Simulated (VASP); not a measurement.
# MgGeP2 (I-42d) in VASP: a series of runs

One crystal, MgGeP2, is run at these levels: PBE, PBE+D3, RPBE+D3; tasks: single point, molecular dynamics, relaxation of cell and atoms.

Program: VASP 6.6.1. These are calculated values, not measurements. Logs are shortened: lines on timing, memory, paths and dates and some standing lists are left out, and cuts for length are marked.

## Step 1: Starting point

It takes space group I-42d (No. 122, tetragonal). The conventional cell has a = 5.759 Å, b = 5.759 Å, c = 10.624 Å, α = 90.00°, β = 90.00°, γ = 90.00°. Ge (site symmetry -4) is surrounded by 4 P at 2.33 Å. P (site symmetry 2) is surrounded by 2 Ge at 2.33 Å and 2 Mg at 2.54 Å. Mg (site symmetry -4) has 4 P at 2.54 Å as nearest neighbours.

The cell comes from a database or a generator and needn't be the stable form of this composition.

## Step 2: Single point, PBE

Contents of INCAR:

```
SYSTEM = MgGeP2
PREC = Accurate ; ENCUT = 520
EDIFF = 1E-6 ; ISMEAR = 0
SIGMA = 0.1 ; LREAL = .False.
LASPH = .True. ; NELM = 80
ALGO = Normal ; ISIF = 2
LWAVE = .False. ; LCHARG = .False.
GGA = PE ; NBANDS = 36
```

Contents of KPOINTS:

```
Automatic mesh
0
Gamma
  7 7 7
  0 0 0
```

Contents of POSCAR:

```
MgGeP2
1.0
   -2.8796417686      2.8796417686      5.3120331278
    2.8796417686     -2.8796417686      5.3120331278
    2.8796417686      2.8796417686     -5.3120331278
Ge P Mg
2 4 2
Cartesian
    0.0000000000      2.8796417686      2.6560165639
    0.0000000000      0.0000000000      0.0000000000
   -1.4398208843      1.6151153910      3.9840248459
    4.3194626529      1.2645263776     -1.3280082820
    1.2645263776      1.4398208843      1.3280082820
    1.6151153910      1.4398208843      6.6400414098
    2.8796417686      0.0000000000      2.6560165639
    0.0000000000      0.0000000000      5.3120331278
```

Potentials or basis: VASP PAW PBE potentials, release 64 (Ge_d, P, Mg).

Started as:

```
$ cat potpaw_PBE.64/Ge_d/POTCAR potpaw_PBE.64/P/POTCAR potpaw_PBE.64/Mg/POTCAR > POTCAR
$ mpirun -np 1 vasp_std > vasp.out
```

OUTCAR:

```text
SYSTEM = MgGeP2
   PREC = Accurate
   ENCUT = 520
   EDIFF = 1E-6
   ISMEAR = 0
   LREAL = .False.
   LASPH = .True.
   NELM = 80
   ISIF = 2
   GGA = PE

 ion  position               nearest neighbor table
   1  0.750  0.250  0.500-   4 2.33   6 2.33   5 2.33   3 2.33
   2  0.000  0.000  0.000-   3 2.33   4 2.33   6 2.33   5 2.33
   3  0.655  0.125  0.030-   2 2.33   1 2.33   8 2.54   7 2.54
   4  0.095  0.625  0.970-   1 2.33   2 2.33   7 2.54   8 2.54
   5  0.375  0.345  0.470-   1 2.33   2 2.33   7 2.54   8 2.54
   6  0.875  0.905  0.530-   1 2.33   2 2.33   7 2.54   8 2.54
   7  0.250  0.750  0.500-   5 2.54   6 2.54   4 2.54   3 2.54
   8  0.500  0.500  0.000-   3 2.54   4 2.54   6 2.54   5 2.54

  LATTYP: Found a body centered tetragonal cell.
 ALAT       =     5.7592835372
 C/A-ratio  =     1.8446854000

  Lattice vectors:

 A1 = (  -2.8796417686,   2.8796417686,   5.3120331278)
 A2 = (   2.8796417686,  -2.8796417686,   5.3120331278)
 A3 = (   2.8796417686,   2.8796417686,  -5.3120331278)

Analysis of symmetry for initial positions (statically):
=====================================================================
 Subroutine PRICEL returns:
 Original cell was already a primitive cell.

 Routine SETGRP: Setting up the symmetry group for a
 body centered tetragonal supercell.

 Subroutine GETGRP returns: Found  8 space group operations
 (whereof  4 operations were pure point group operations)
 out of a pool of 16 trial point group operations.

The static configuration has the point symmetry S_4 .
 The point group associated with its full space group is D_2d.

Analysis of symmetry for dynamics (positions and initial velocities):
=====================================================================
 Subroutine PRICEL returns:
 Original cell was already a primitive cell.

 Routine SETGRP: Setting up the symmetry group for a
 body centered tetragonal supercell.

 Subroutine GETGRP returns: Found  8 space group operations
 (whereof  4 operations were pure point group operations)
 out of a pool of 16 trial point group operations.

The dynamic configuration has the point symmetry S_4 .
 The point group associated with its full space group is D_2d.

 Subroutine INISYM returns: Found  8 space group operations
 (whereof  4 operations are pure point group operations),
 and found     1 'primitive' translations

----------------------------------------------------------------------------------------

                                     Primitive cell

  volume of cell :     176.1967

  direct lattice vectors                    reciprocal lattice vectors
    -2.879641769  2.879641769  5.312033128     0.000000000  0.173632709  0.094125919
     2.879641769 -2.879641769  5.312033128     0.173632709  0.000000000  0.094125919
     2.879641769  2.879641769 -5.312033128     0.173632709  0.173632709  0.000000000

  length of vectors
     6.693457207  6.693457207  6.693457207     0.197504446  0.197504446  0.245553731

  position of ions in fractional coordinates (direct lattice)
     0.750000000  0.250000000  0.500000000
     0.000000000  0.000000000  0.000000000
     0.655436860  0.125000000  0.030436860
     0.094563140  0.625000000  0.969563140
     0.375000000  0.344563140  0.469563140
     0.875000000  0.905436860  0.530436860
     0.250000000  0.750000000  0.500000000
     0.500000000  0.500000000  0.000000000

  ion indices of the primitive-cell ions
   primitive index   ion index
                 1           1
                 2           2
                 3           3
                 4           4
                 5           5
                 6           6
                 7           7
                 8           8

----------------------------------------------------------------------------------------

 KPOINTS: Automatic mesh

Automatic generation of k-mesh.
 Grid dimensions read from file:
 generate k-points for:    7    7    7

 Generating k-lattice:

  Cartesian coordinates                     Fractional coordinates (reciprocal lattice)
     0.000000000  0.024804673  0.013446560     0.142857143 -0.000000000  0.000000000
     0.024804673  0.000000000  0.013446560    -0.000000000  0.142857143  0.000000000
     0.024804673  0.024804673  0.000000000     0.000000000  0.000000000  0.142857143

  Length of vectors
     0.028214921  0.028214921  0.035079104

  Shift w.r.t. Gamma in fractional coordinates (k-lattice)
     0.000000000  0.000000000  0.000000000

 Subroutine IBZKPT returns following result:
 ===========================================

 Found     40 irreducible k-points:

 Following reciprocal coordinates:
            Coordinates               Weight
  0.000000  0.000000  0.000000      1.000000
  0.142857  0.000000 -0.000000      8.000000
  0.285714  0.000000  0.000000      8.000000
  0.428571 -0.000000  0.000000      8.000000
  0.142857  0.142857 -0.000000      8.000000
  0.285714  0.142857  0.000000     16.000000
[... 16 lines left out ...]
 -0.142857  0.285714  0.142857      8.000000
 -0.428571  0.428571  0.142857      8.000000
 [... further k-points ...]
   k-points           NKPTS =     40   k-points in BZ     NKDIM =     40   number of bands    NBANDS=     36
   number of dos      NEDOS =    301   number of ions     NIONS =      8
   total plane-waves  NPLWV = 125000
   dimension x,y,z NGX =    50 NGY =   50 NGZ =   50
   dimension x,y,z NGXF=   100 NGYF=  100 NGZF=  100
   ions per type =               2   4   2
   NGX,Y,Z   is equivalent  to a cutoff of  12.42, 12.42, 12.42 a.u.
   NGXF,Y,Z  is equivalent  to a cutoff of  24.84, 24.84, 24.84 a.u.
 SYSTEM =  MgGeP2
   PREC   = accura    normal or accurate (medium, high low for compatibility)
   ISTART =      0    job   : 0-new  1-cont  2-samecut
   ICHARG =      2    charge: 1-file 2-atom 10-const
   ISPIN  =      1    spin polarized calculation?
   LNONCOLLINEAR =      F non collinear calculations
   LSORBIT =      F    spin-orbit coupling
   LASPH  =      T    aspherical Exc in radial PAW
   ENCUT  =  520.0 eV  38.22 Ry    6.18 a.u.  12.45 12.45 12.45*2*pi/ulx,y,z
   NELM   =     80;   NELMIN=  2; NELMDL= -5     # of ELM steps
   EDIFF  = 0.1E-05   stopping-criterion for ELM
   LREAL  =      F    real-space projection
   EDIFFG = 0.1E-04   stopping-criterion for IOM
   NSW    =      0    number of steps for IOM
   IBRION =     -1    ionic relax: 0-MD 1-quasi-New 2-CG
   NFREE  =      0    steps in history (QN), initial steepest desc. (CG)
   ISIF   =      2    stress and relaxation
   ISYM   =      2    0-nonsym 1-usesym 2-fastsym
   POTIM  = 0.5000    time-step for ionic-motion
   TEBEG  =    0.0;   TEEND  =   0.0 temperature during run
   PSTRESS=    0.0 pullay stress
   NELECT =      52.0000    total number of electrons
   NUPDOWN=      -1.0000    fix difference up-down
   EMIN   =  10.00;   EMAX   =-10.00  energy-range for DOS
   EFERMI =   0.00;   METHOD = LEGACY
   ISMEAR =     0;   SIGMA  =   0.10  broadening in eV -4-tet -1-fermi 0-gaus
   EFERMI_NEDOS =   21; number of points for ismear=-14 and -15
   IALGO  =     38    algorithm
   IMIX   =      4    mixing-type and parameters
     AMIX     =   0.40;   BMIX     =  1.00
     AMIX_MAG =   1.60;   BMIX_MAG =  1.00
  volume/ion in A,a.u.               =      22.02       148.63
  Fermi-wavevector in a.u.,A,eV,Ry     =   1.089959  2.059723 16.163857  1.188010
  Thomas-Fermi vector in A             =   2.226173
   LORBIT       =      0    0 simple, 1 ext, 2 COOP (PROOUT), +10 PAW based schemes
   GGA     = PE    functional components
   LHFCALC =     F    Hartree Fock is set to
   AEXX    =    0.0000 exact exchange contribution
   IVDW    =     0    specifies the selected vdW correction
   LEPSILON=     F    determine dielectric tensor
   LRPA    =     F    only Hartree local field effects (RPA)
 non-spin polarized calculation
 Gauss-broadening in eV      SIGMA  =   0.10
  energy-cutoff  :      520.00
  volume of cell :      176.20
 maximum number of plane-waves:      4773
 NGX is ok and might be reduce to    50
   NGX = 25   NGY = 25   NGZ = 25

 number of electron      51.9999985 magnetization

 Free energy of the ion-electron system (eV)
  ---------------------------------------------------
  ext. energy  EPLUGINS =         0.00000000
  ---------------------------------------------------
  free energy    TOTEN  =       -36.13718232 eV

  energy without entropy =      -36.13718232  energy(sigma->0) =      -36.13718232

 E-fermi :   3.9904     XC(G=0):  -9.0993

 val. band max:        3.5889350191   @ k =   0.0000   0.0000   0.0000
 cond. band min:       5.0660050097   @ k =   0.0000   0.0000   0.0000
 fundamental gap:      1.4770699906
 Fermi energy:         3.9904263022

 k-point     1 :       0.0000    0.0000    0.0000
  band No.  band energies     occupation
      1     -20.8891      2.00000
      2     -20.8890      2.00000
      3     -20.8890      2.00000
      4     -20.8835      2.00000
      5     -20.8799      2.00000
      6     -20.8799      2.00000
[... 28 lines left out ...]
     35       8.5620      0.00000
     36       9.4677      0.00000

 k-point     2 :       0.1429    0.0000   -0.0000
  band No.  band energies     occupation
      1     -20.8894      2.00000
      2     -20.8888      2.00000
      3     -20.8887      2.00000
      4     -20.8836      2.00000
      5     -20.8803      2.00000
      6     -20.8798      2.00000
[... 28 lines left out ...]
     35       9.0269      0.00000
     36       9.3328      0.00000
[... 817 lines left out ...]
     35       9.0722      0.00000
     36       9.5410      0.00000

 k-point    24 :      -0.4286    0.4286    0.1429
  band No.  band energies     occupation
      1     -20.8892      2.00000
      2     -20.8887      2.00000
      3     -20.8858      2.00000
      4     -20.8848      2.00000
      5     -20.8819      2.00000
      6     -20.8806      2.00000
[... 28 lines left out ...]
     35       8.7581      0.00000
     36       8.9039      0.00000

 [... further k-points ...]

------------------------ aborting loop because EDIFF is reached ----------------------------------------

  FORCE on cell =-STRESS in cart. coord.  units (eV):
  Direction    XX          YY          ZZ          XY          YZ          ZX
  --------------------------------------------------------------------------------------
  -------------------------------------------------------------------------------------
  Total        1.8997762      1.8997762      1.7312993      0.0000000     -0.0000000      0.0000000
  in kB       17.2748919     17.2748919     15.7429109      0.0000000     -0.0000000      0.0000000
  external PRESSURE =      16.7642316 kB  Pullay stress =       0.0000000 kB

 VOLUME and BASIS-vectors are now :
 -----------------------------------------------------------------------------
  energy-cutoff  :      520.00
  volume of cell :      176.20
      direct lattice vectors                 reciprocal lattice vectors
    -2.879641769  2.879641769  5.312033128     0.000000000  0.173632709  0.094125919
     2.879641769 -2.879641769  5.312033128     0.173632709  0.000000000  0.094125919
     2.879641769  2.879641769 -5.312033128     0.173632709  0.173632709  0.000000000

 POSITION                                       TOTAL-FORCE (eV/Angst)
 -----------------------------------------------------------------------------------
     -0.00000      2.87964      2.65602        -0.000000      0.000000      0.000000
      0.00000      0.00000      0.00000        -0.000000      0.000000     -0.000000
     -1.43982      1.61512      3.98402         0.000000     -0.153817      0.000000
      4.31946      1.26453     -1.32801        -0.000000      0.153817     -0.000000
      1.26453      1.43982      1.32801         0.153817     -0.000000     -0.000000
      1.61512      1.43982      6.64004        -0.153817      0.000000      0.000000
      2.87964     -0.00000      2.65602         0.000000      0.000000      0.000000
      0.00000      0.00000      5.31203         0.000000     -0.000000      0.000000
 -----------------------------------------------------------------------------------
    total drift:                                0.000006      0.000006      0.000001

  FREE ENERGIE OF THE ION-ELECTRON SYSTEM (eV)
  ---------------------------------------------------
  free  energy   TOTEN  =       -36.1371823238 eV

  energy  without entropy=      -36.1371823238  energy(sigma->0) =      -36.13718232
```

It took 2.4 min on 1 thread of Intel Xeon 6975P-C (Granite Rapids), shared host; peak memory 0.48 GiB.

What came out:

| Quantity | Value |
| --- | --- |
| Free energy | -36.1372 eV |
| Pressure | 1.7 GPa |
| Largest force | 0.154 eV/Å |
| Band gap on the k mesh | 1.48 eV, direct |

Forces in eV/Å, atoms in the order of the input:
```
Ge   0.000  0.000  0.000
Ge   0.000  0.000  0.000
P    0.000 -0.154  0.000
P    0.000  0.154  0.000
P    0.154  0.000  0.000
P   -0.154  0.000  0.000
Mg   0.000  0.000  0.000
Mg   0.000  0.000  0.000
```

Stress tensor (GPa, compression positive):
```
1.73 0.00 0.00
0.00 1.73 0.00
0.00 0.00 1.57
```

Levels at points of the mesh, in eV from the valence-band top:
| k point | band 22 | band 23 | band 24 | band 25 | band 26 | band 27 | band 28 | band 29 | band 30 | band 31 |
| --- | --- | --- | --- | --- | --- | --- | --- | --- | --- | --- |
| (0.00, 0.00, 0.00) | -1.83 | -1.83 | -0.21 | -0.21 | 0.00 | 1.48 | 1.80 | 2.17 | 3.66 | 3.66 |

Caveat: an odd mesh through Γ misses points on the zone boundary, where band edges often lie.

## Step 3: Single point, PBE

Contents of run.py:

```python
from ase.calculators.vasp import Vasp
from ase.dft.bandgap import bandgap
from ase.io import read

atoms = read('MgGeP2.xyz')
calc = Vasp(
    directory='calc',
    xc='pbe',
    pp='PBE',
    setups='recommended',
    prec='Accurate',
    encut=520,
    ediff=1e-06,
    ismear=0,
    sigma=0.1,
    lreal=False,
    lasph=True,
    nelm=60,
    algo='Normal',
    isif=2,
    lwave=False,
    lcharg=True,
    lelf=True,
    lvhar=True,
    kpts=[7, 7, 7],
    gamma=True,
)
atoms.calc = calc

print('energy (eV):', atoms.get_potential_energy())
print('free energy (eV):', atoms.get_potential_energy(force_consistent=True))
print('forces (eV/A):')
print(atoms.get_forces())
print('stress (eV/A^3, Voigt):', atoms.get_stress())
print('Fermi level (eV):', calc.get_fermi_level())
gap, top, bottom = bandgap(calc)
print('band gap (eV):', gap, 'from (spin, k, band)', top, 'to', bottom)
```

Contents of MgGeP2.xyz:

```xyz
8
Lattice="-2.8796417686 2.8796417686 5.3120331278 2.8796417686 -2.8796417686 5.3120331278 2.8796417686 2.8796417686 -5.3120331278" Properties=species:S:1:pos:R:3 pbc="T T T"
Ge     0.0000000000      2.8796417686      2.6560165639
Ge     0.0000000000      0.0000000000      0.0000000000
P     -1.4398208843      1.6151153910      3.9840248459
P      4.3194626529      1.2645263776     -1.3280082820
P      1.2645263776      1.4398208843      1.3280082820
P      1.6151153910      1.4398208843      6.6400414098
Mg     2.8796417686      0.0000000000      2.6560165639
Mg     0.0000000000      0.0000000000      5.3120331278
```

Potentials or basis: VASP PAW PBE potentials, release 64 (Ge_d, P, Mg).

Started as:

```
$ python run.py
```

The log of the run:

```text
energy (eV): -36.13718234
free energy (eV): -36.13718234
forces (eV/A):
[[ 0.         -0.          0.        ]
 [-0.         -0.         -0.        ]
 [ 0.         -0.15373072 -0.        ]
 [ 0.          0.15373072  0.        ]
 [ 0.15373072 -0.          0.        ]
 [-0.15373072 -0.         -0.        ]
 [ 0.         -0.          0.        ]
 [ 0.         -0.          0.        ]]
stress (eV/A^3, Voigt): [-0.01081369 -0.01081369 -0.00985751 -0.         -0.         -0.        ]
Fermi level (eV): 3.99232175
band gap (eV): 1.4770999999999996 from (spin, k, band) (0, np.int64(0), np.int64(25)) to (0, np.int64(0), np.int64(26))
```

OUTCAR:

```text
ENCUT = 520.000000
   EDIFF = 1.00e-06
   GGA = PE
   PREC = Accurate
   ISIF = 2
   ISMEAR = 0
   NELM = 60
[... 1064 lines left out ...]
      1.61512      1.43982      6.64004        -0.153731     -0.000000     -0.000000
      2.87964     -0.00000      2.65602         0.000000     -0.000000      0.000000
      0.00000      0.00000      5.31203         0.000000     -0.000000      0.000000
 -----------------------------------------------------------------------------------
    total drift:                                0.000006      0.000006      0.000002

  FREE ENERGIE OF THE ION-ELECTRON SYSTEM (eV)
  ---------------------------------------------------
  free  energy   TOTEN  =       -36.1371823402 eV

  energy  without entropy=      -36.1371823402  energy(sigma->0) =      -36.13718234
```

INCAR:

```text
ENCUT = 520.000000
SIGMA = 0.100000
EDIFF = 1.00e-06
ALGO = Normal
GGA = PE
PREC = Accurate
ISIF = 2
ISMEAR = 0
NELM = 60
LASPH = .TRUE.
LCHARG = .TRUE.
LELF = .TRUE.
LVHAR = .TRUE.
LWAVE = .FALSE.
LREAL = .FALSE.
```

Wall time 2.1 min (1 thread of Intel Xeon 6975P-C (Granite Rapids), shared host); peak memory 0.46 GiB.

Results:

| Quantity | Value |
| --- | --- |
| Free energy | -36.1372 eV |
| Pressure | 1.7 GPa |
| Largest force | 0.154 eV/Å |
| Band gap on the k mesh | 1.48 eV, direct |

Forces on the atoms (eV/Å):
```
Ge   0.000  0.000  0.000
Ge   0.000  0.000  0.000
P    0.000 -0.154  0.000
P    0.000  0.154  0.000
P    0.154  0.000  0.000
P   -0.154  0.000  0.000
Mg   0.000  0.000  0.000
Mg   0.000  0.000  0.000
```

Levels at points of the mesh, in eV from the valence-band top:
| k point | band 23 | band 24 | band 25 | band 26 | band 27 | band 28 | band 29 | band 30 |
| --- | --- | --- | --- | --- | --- | --- | --- | --- |
| (0.00, 0.00, 0.00) | -1.83 | -0.21 | -0.21 | 0.00 | 1.48 | 1.80 | 2.17 | 3.66 |

Caveat: an odd mesh through Γ misses points on the zone boundary, where band edges often lie. Expect the measured gap to be larger: semilocal functionals such as PBE lack the derivative discontinuity.

[end of part 1 of 2]
